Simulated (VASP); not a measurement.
# YSi16C15 (a cell with a defect) (Moissanite) in VASP: a series of runs, part 2 of 2

VASP 6.6.1. Earlier steps stand in the parts before.

## 3. Electric field gradients, PBE

The input, INCAR:

```
SYSTEM = YSi16C15
PREC = Accurate ; ENCUT = 520
EDIFF = 1E-8 ; ISMEAR = -1
SIGMA = 0.01 ; LREAL = Auto
LASPH = .TRUE. ; NELM = 80
ALGO = Fast ; ISIF = 2
LWAVE = .FALSE. ; LCHARG = .FALSE.
GGA = PE ; LEFG = .TRUE.
NELECT = 136.0 ; NBANDS = 90
```

The input, KPOINTS:

```
Automatic mesh
0
G
  4 4 2
  0 0 0
```

The input, POSCAR:

```
YSi16C15
1.0
    6.1520000000      0.0000000000      0.0000000000
   -3.0760000000      5.3277882840      0.0000000000
    0.0000000000      0.0000000000     10.0960000000
Si Y C
16 1 15
Direct
    0.1666666666      0.3333333334      0.0000000000
    0.1666666666      0.3333333334      0.5000000000
    0.1666666666      0.8333333334      0.0000000000
    0.1666666666      0.8333333334      0.5000000000
    0.6666666666      0.3333333334      0.0000000000
    0.6666666666      0.3333333334      0.5000000000
    0.6666666666      0.8333333334      0.0000000000
    0.6666666666      0.8333333334      0.5000000000
    0.3333333334      0.1666666666      0.2500000000
    0.3333333334      0.1666666666      0.7500000000
    0.3333333334      0.6666666666      0.2500000000
    0.3333333334      0.6666666666      0.7500000000
    0.8333333334      0.1666666666      0.2500000000
    0.8333333334      0.1666666666      0.7500000000
    0.8333333334      0.6666666666      0.2500000000
    0.8333333334      0.6666666666      0.7500000000
    0.1666666666      0.3333333334      0.1925000000
    0.1666666666      0.3333333334      0.6925000000
    0.1666666666      0.8333333334      0.1925000000
    0.1666666666      0.8333333334      0.6925000000
    0.6666666666      0.3333333334      0.1925000000
    0.6666666666      0.3333333334      0.6925000000
    0.6666666666      0.8333333334      0.1925000000
    0.6666666666      0.8333333334      0.6925000000
    0.3333333334      0.1666666666      0.4425000000
    0.3333333334      0.1666666666      0.9425000000
    0.3333333334      0.6666666666      0.4425000000
    0.3333333334      0.6666666666      0.9425000000
    0.8333333334      0.1666666666      0.4425000000
    0.8333333334      0.1666666666      0.9425000000
    0.8333333334      0.6666666666      0.4425000000
    0.8333333334      0.6666666666      0.9425000000
```

Potentials or basis: VASP PAW PBE potentials, release 64 (Si, Y_sv, C).

Started as:

```
$ cat potpaw_PBE.64/Si/POTCAR potpaw_PBE.64/Y_sv/POTCAR potpaw_PBE.64/C/POTCAR > POTCAR
$ mpirun -np 1 vasp_std > vasp.out
```

OUTCAR:

```text
SYSTEM = YSi16C15
   PREC = Accurate
   ENCUT = 520
   EDIFF = 1E-8
   ISMEAR = -1
   LREAL = Auto
   LASPH = .TRUE.
   NELM = 80
   ISIF = 2
   GGA = PE
   NELECT = 136.0

 ion  position               nearest neighbor table
   1  0.167  0.333  0.000-  28 1.87  30 1.87  26 1.87  17 1.94   3 3.08   7 3.08   3 3.08   7 3.08
                             5 3.08   5 3.08  12 3.09  11 3.09  14 3.09  13 3.09  10 3.09   9 3.09
   2  0.167  0.333  0.500-  27 1.87  29 1.87  25 1.87  18 1.94   4 3.08   8 3.08   4 3.08   8 3.08
                             6 3.08   6 3.08  12 3.09  11 3.09  14 3.09  13 3.09  10 3.09   9 3.09
   3  0.167  0.833  0.000-  26 1.87  32 1.87  28 1.87  19 1.94   1 3.08   5 3.08   1 3.08   5 3.08
                             7 3.08   7 3.08  10 3.09   9 3.09  16 3.09  15 3.09  12 3.09  11 3.09
   4  0.167  0.833  0.500-  25 1.87  31 1.87  27 1.87  20 1.94   2 3.08   6 3.08   2 3.08   6 3.08
                             8 3.08   8 3.08  10 3.09   9 3.09  16 3.09  15 3.09  12 3.09  11 3.09
   5  0.667  0.333  0.000-  32 1.87  26 1.87  30 1.87  21 1.94   3 3.08   7 3.08   7 3.08   3 3.08
                             1 3.08   1 3.08  16 3.09  15 3.09  10 3.09   9 3.09  14 3.09  13 3.09
   6  0.667  0.333  0.500-  31 1.87  25 1.87  29 1.87  22 1.94   4 3.08   8 3.08   8 3.08   4 3.08
                             2 3.08   2 3.08  16 3.09  15 3.09  10 3.09   9 3.09  14 3.09  13 3.09
   7  0.667  0.833  0.000-  30 1.87  28 1.87  32 1.87  23 1.94   1 3.08   5 3.08   5 3.08   1 3.08
                             3 3.08   3 3.08  14 3.09  13 3.09  12 3.09  11 3.09  16 3.09  15 3.09
   8  0.667  0.833  0.500-  29 1.87  27 1.87  31 1.87  24 1.94   2 3.08   6 3.08   6 3.08   2 3.08
                             4 3.08   4 3.08  14 3.09  13 3.09  12 3.09  11 3.09  16 3.09  15 3.09
   9  0.333  0.167  0.250-  19 1.87  21 1.87  17 1.87  25 1.94  11 3.08  15 3.08  11 3.08  15 3.08
[... 20 lines left out ...]
  21  0.667  0.333  0.193-  15 1.87   9 1.87  13 1.87   5 1.94  17 3.08  17 3.08
  22  0.667  0.333  0.693-  16 1.87  10 1.87  14 1.87   6 1.94
  23  0.667  0.833  0.193-  13 1.87  11 1.87  15 1.87   7 1.94  17 3.08  17 3.08
  24  0.667  0.833  0.693-  14 1.87  12 1.87  16 1.87   8 1.94
  25  0.333  0.167  0.443-   4 1.87   6 1.87   2 1.87   9 1.94  17 3.09
  26  0.333  0.167  0.943-   3 1.87   5 1.87   1 1.87  10 1.94  17 3.09
  27  0.333  0.667  0.443-   2 1.87   8 1.87   4 1.87  11 1.94  17 3.09
  28  0.333  0.667  0.943-   1 1.87   7 1.87   3 1.87  12 1.94  17 3.09
  29  0.833  0.167  0.443-   8 1.87   2 1.87   6 1.87  13 1.94  17 3.09
  30  0.833  0.167  0.943-   7 1.87   1 1.87   5 1.87  14 1.94  17 3.09
  31  0.833  0.667  0.443-   6 1.87   4 1.87   8 1.87  15 1.94
  32  0.833  0.667  0.943-   5 1.87   3 1.87   7 1.87  16 1.94

 -----------------------------------------------------------------------------
|                                                                             |
|           W    W    AA    RRRRR   N    N  II  N    N   GGGG   !!!           |
|           W    W   A  A   R    R  NN   N  II  NN   N  G    G  !!!           |
|           W    W  A    A  R    R  N N  N  II  N N  N  G       !!!           |
|           W WW W  AAAAAA  RRRRR   N  N N  II  N  N N  G  GGG   !            |
|           WW  WW  A    A  R   R   N   NN  II  N   NN  G    G                |
|           W    W  A    A  R    R  N    N  II  N    N   GGGG   !!!           |
|                                                                             |
|     The distance between some ions is very small. Please check the          |
|     nearest-neighbor list in the OUTCAR file.                               |
|     I HOPE YOU KNOW WHAT YOU ARE DOING!                                     |
|                                                                             |
 -----------------------------------------------------------------------------

  LATTYP: Found a hexagonal cell.
 ALAT       =     6.1520000000
 C/A-ratio  =     1.6410923277

[... 232 lines left out ...]
 Fermi energy:        10.0138185051

 k-point     1 :       0.0000    0.0000    0.0000
  band No.  band energies     occupation
      1     -31.1140      2.00000
      2     -12.5870      2.00000
      3     -12.5870      2.00000
      4     -12.3460      2.00000
      5      -7.1930      2.00000
      6      -5.9946      2.00000
[... 653 lines left out ...]
     79      13.6070      0.00000
     80      13.7305      0.00000
 [bands above 80 left out]

------------------------ aborting loop because EDIFF is reached ----------------------------------------

  FORCE on cell =-STRESS in cart. coord.  units (eV):
  Direction    XX          YY          ZZ          XY          YZ          ZX
  --------------------------------------------------------------------------------------
  -------------------------------------------------------------------------------------
  Total       67.3046317     67.3046317     50.4783693     -0.0000000      0.0000000      0.0000000
  in kB      325.8688945    325.8688945    244.4011649     -0.0000000      0.0000000      0.0000000
  external PRESSURE =     298.7129846 kB  Pullay stress =       0.0000000 kB

 VOLUME and BASIS-vectors are now :
 -----------------------------------------------------------------------------
  energy-cutoff  :      520.00
  volume of cell :      330.91
      direct lattice vectors                 reciprocal lattice vectors
     6.152000000  0.000000000  0.000000000     0.162548765  0.093847573  0.000000000
    -3.076000000  5.327788284  0.000000000     0.000000000  0.187695146  0.000000000
     0.000000000  0.000000000 10.096000000     0.000000000  0.000000000  0.099049128

 POSITION                                       TOTAL-FORCE (eV/Angst)
 -----------------------------------------------------------------------------------
     -0.00000      1.77593      0.00000        -0.000000      0.000000    -11.516343
     -0.00000      1.77593      5.04800        -0.000000      0.000000      0.176114
     -1.53800      4.43982      0.00000         0.012897      0.007446      1.211931
     -1.53800      4.43982      5.04800         0.212990      0.122970      0.569791
      3.07600      1.77593      0.00000        -0.000000     -0.014892      1.211931
      3.07600      1.77593      5.04800        -0.000000     -0.245940      0.569791
[... 24 lines left out ...]
      3.07600      3.55186      4.46748        -0.000000      0.000000     -0.773147
      3.07600      3.55186      9.51548        -0.000000      0.000000     -0.872611
 -----------------------------------------------------------------------------------
    total drift:                                0.000000      0.000001     -0.245913

  FREE ENERGIE OF THE ION-ELECTRON SYSTEM (eV)
  ---------------------------------------------------
  free  energy   TOTEN  =      -198.9857101386 eV

  energy  without entropy=     -198.9806935774  energy(sigma->0) =     -198.98320186

 Electric field gradients (V/A^2)
---------------------------------------------------------------------
 ion       V_xx      V_yy      V_zz      V_xy      V_xz      V_yz
---------------------------------------------------------------------
   1      -0.328    -0.328     0.655    -0.000     0.000    -0.000
   2      -9.468    -9.468    18.936    -0.000     0.000    -0.000
   3      -8.131    -6.714    14.845    -1.227    -0.461    -0.266
   4     -10.584    -8.273    18.857    -2.002    -1.021    -0.589
   5      -6.005    -8.840    14.845    -0.000     0.000     0.532
   6      -7.117   -11.740    18.857    -0.000     0.000     1.179
[... 24 lines left out ...]
  31      -1.083    -1.083     2.166    -0.000     0.000    -0.000
  32      -1.598    -1.598     3.196    -0.000     0.000    -0.000
---------------------------------------------------------------------

 Electric field gradients after diagonalization (V/A^2)
 (convention: |V_zz| > |V_xx| > |V_yy|)
----------------------------------------------------------------------
 ion       V_xx      V_yy      V_zz     asymmetry (V_yy - V_xx)/ V_zz
----------------------------------------------------------------------
   1      -0.328    -0.328     0.655       0.000
   2      -9.468    -9.468    18.936       0.000
   3      -8.852    -6.005    14.857       0.192
   4     -11.785    -7.117    18.902       0.247
   5      -8.852    -6.005    14.857       0.192
   6     -11.785    -7.117    18.902       0.247
[... 24 lines left out ...]
  31      -1.083    -1.083     2.166       0.000
  32      -1.598    -1.598     3.196       0.000
----------------------------------------------------------------------

           NMR quadrupolar parameters

 Cq : quadrupolar parameter    Cq=e*Q*V_zz/h
 eta: asymmetry parameters     (V_yy - V_xx)/ V_zz
 Q  : nuclear electric quadrupole moment in mb (millibarn)
----------------------------------------------------------------------
 ion       Cq(MHz)       eta       Q (mb)
----------------------------------------------------------------------
   1       0.002       0.000       1.000
   2       0.046       0.000       1.000
   3       0.036       0.192       1.000
   4       0.046       0.247       1.000
   5       0.036       0.192       1.000
   6       0.046       0.247       1.000
[... 24 lines left out ...]
  31       0.005       0.000       1.000
  32       0.008       0.000       1.000
----------------------------------------------------------------------
```

Wall time 5.3 min (1 thread of Intel Xeon 6975P-C (Granite Rapids), shared host); peak memory 0.52 GiB.

Results:

* Free energy: -198.9857 eV
* Largest force: 15.129 eV/Å
* Band gap on the k mesh: none (metal or under the smearing width)

Forces in eV/Å, atoms in the order of the input:
```
Si    0.000   0.000 -11.516
Si    0.000   0.000   0.176
Si    0.013   0.007   1.212
Si    0.213   0.123   0.570
Si    0.000  -0.015   1.212
Si    0.000  -0.246   0.570
Si   -0.013   0.007   1.212
Si   -0.213   0.123   0.570
Si   12.228  -7.060   5.433
Si    0.084  -0.048   0.872
Si    0.000  14.120   5.433
Si    0.000   0.097   0.872
Si  -12.228  -7.060   5.433
Si   -0.084  -0.048   0.872
Si    0.000   0.000   0.701
Si    0.000   0.000   0.904
Y     0.000   0.000  -1.928
C     0.000   0.000  -0.859
C    -0.310  -0.179  -1.206
C    -0.224  -0.129  -0.821
C     0.000   0.358  -1.206
C     0.000   0.259  -0.821
C     0.310  -0.179  -1.206
C     0.224  -0.129  -0.821
C     0.232  -0.134  -0.158
C     0.451  -0.260  -1.179
C     0.000   0.268  -0.158
C     0.000   0.521  -1.179
C    -0.232  -0.134  -0.158
C    -0.451  -0.260  -1.179
C     0.000   0.000  -0.773
C     0.000   0.000  -0.873
```

Electric field gradients, principal values (V/Å²):
```
 atom     Vxx      Vyy      Vzz
 1 Si  -0.328   -0.328    0.655
 2 Si  -9.468   -9.468   18.936
 3 Si  -6.005   -8.852   14.857
 4 Si  -7.117  -11.785   18.902
 5 Si  -6.005   -8.852   14.857
 6 Si  -7.117  -11.785   18.902
 7 Si  -6.005   -8.851   14.857
 8 Si  -7.117  -11.785   18.902
 9 Si   8.302   11.806  -20.108
10 Si  -8.229   -8.520   16.749
11 Si   8.302   11.806  -20.108
12 Si  -8.229   -8.521   16.749
13 Si   8.302   11.806  -20.108
14 Si  -8.229   -8.521   16.749
15 Si  -7.967   -7.967   15.935
16 Si  -8.191   -8.191   16.382
 17 Y   1.788    1.788   -3.575
 18 C  -0.512   -0.512    1.024
 19 C  -3.805   -9.795   13.601
 20 C  -0.259   -1.559    1.818
 21 C  -3.805   -9.795   13.601
 22 C  -0.259   -1.559    1.818
 23 C  -3.806   -9.795   13.601
 24 C  -0.260   -1.559    1.818
 25 C  -3.868   -4.272    8.140
 26 C  -3.854   -4.987    8.841
 27 C  -3.868   -4.272    8.140
 28 C  -3.854   -4.987    8.841
 29 C  -3.868   -4.272    8.140
 30 C  -3.854   -4.987    8.841
 31 C  -1.083   -1.083    2.166
 32 C  -1.598   -1.598    3.196
```

Caveat: the cell carries a net charge on a neutralising background, which shifts energy and pressure; the cell is charged against a uniform background, so pressure and absolute levels hang on convention; the pressure on the cell as given is tens of GPa.
